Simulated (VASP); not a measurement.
Write the native input for VASP 6.6.1 that does the following.

```yaml
Task: single point
Functional: PBEsol
Potentials_or_basis: VASP PAW PBE potentials, release 64 (Re, Os)
Cutoff: 520 eV
k_mesh: 12 × 12 × 7
Occupations: methfessel-paxton, width 0.05 eV
Spin: no spin polarisation
Dipole_correction: no
Further_INCAR_settings: ALGO = Normal; EDIFF = 1e-06; NBANDS = 14
```

The structure of ReOs lies in POSCAR:

```
ReOs
1.0
    2.8246083205      0.0000000000      0.0000000000
   -1.4123041603      2.4461827390      0.0000000000
    0.0000000000      0.0000000000      4.4893583985
Re Os
1 1
Direct
    0.6666666667      0.3333333333      0.5000000000
    0.0000000000      0.0000000000      0.0000000000
```

These files were run (other wordings do the same):

INCAR

```
PREC     = Accurate       # precision mode
ENCUT    = 520            # plane-wave cutoff, eV
EDIFF    = 1E-6           # SCF threshold, eV
ISMEAR   = 1              # smearing method
SIGMA    = 0.05           # smearing width, eV
LREAL    = F              # projectors in reciprocal space
LASPH    = T              # aspherical terms in the spheres
NELM     = 80             # most SCF steps
ALGO     = Normal         # electronic algorithm
ISIF     = 2              # what is computed and relaxed
LWAVE    = F              # write WAVECAR
LCHARG   = F              # write CHGCAR
GGA      = PS             # functional
NBANDS   = 14             # bands
```

KPOINTS

```
regular mesh
0
Gamma
  12 12 7
```

Potentials or basis: VASP PAW PBE potentials, release 64 (Re, Os).

Command:

```console
$ cat potpaw_PBE.64/Re/POTCAR potpaw_PBE.64/Os/POTCAR > POTCAR
$ mpirun -np 1 vasp_std > vasp.out
```

Results of the run:

```json
{
 "Pressure": "-30.7 GPa",
 "Band gap on the k mesh": "zero (an odd number of electrons rules out a gap without spin polarisation)"
}
```

Caveat: the cell stands under tension; the PAW data sets were made with another functional, which shifts forces and pressure a little; spin-orbit coupling is left out, which moves the levels of the heavy elements.

Run time: 64 s on 1 thread of Intel Xeon 8259CL (shared host), peak memory 0.18 GiB.
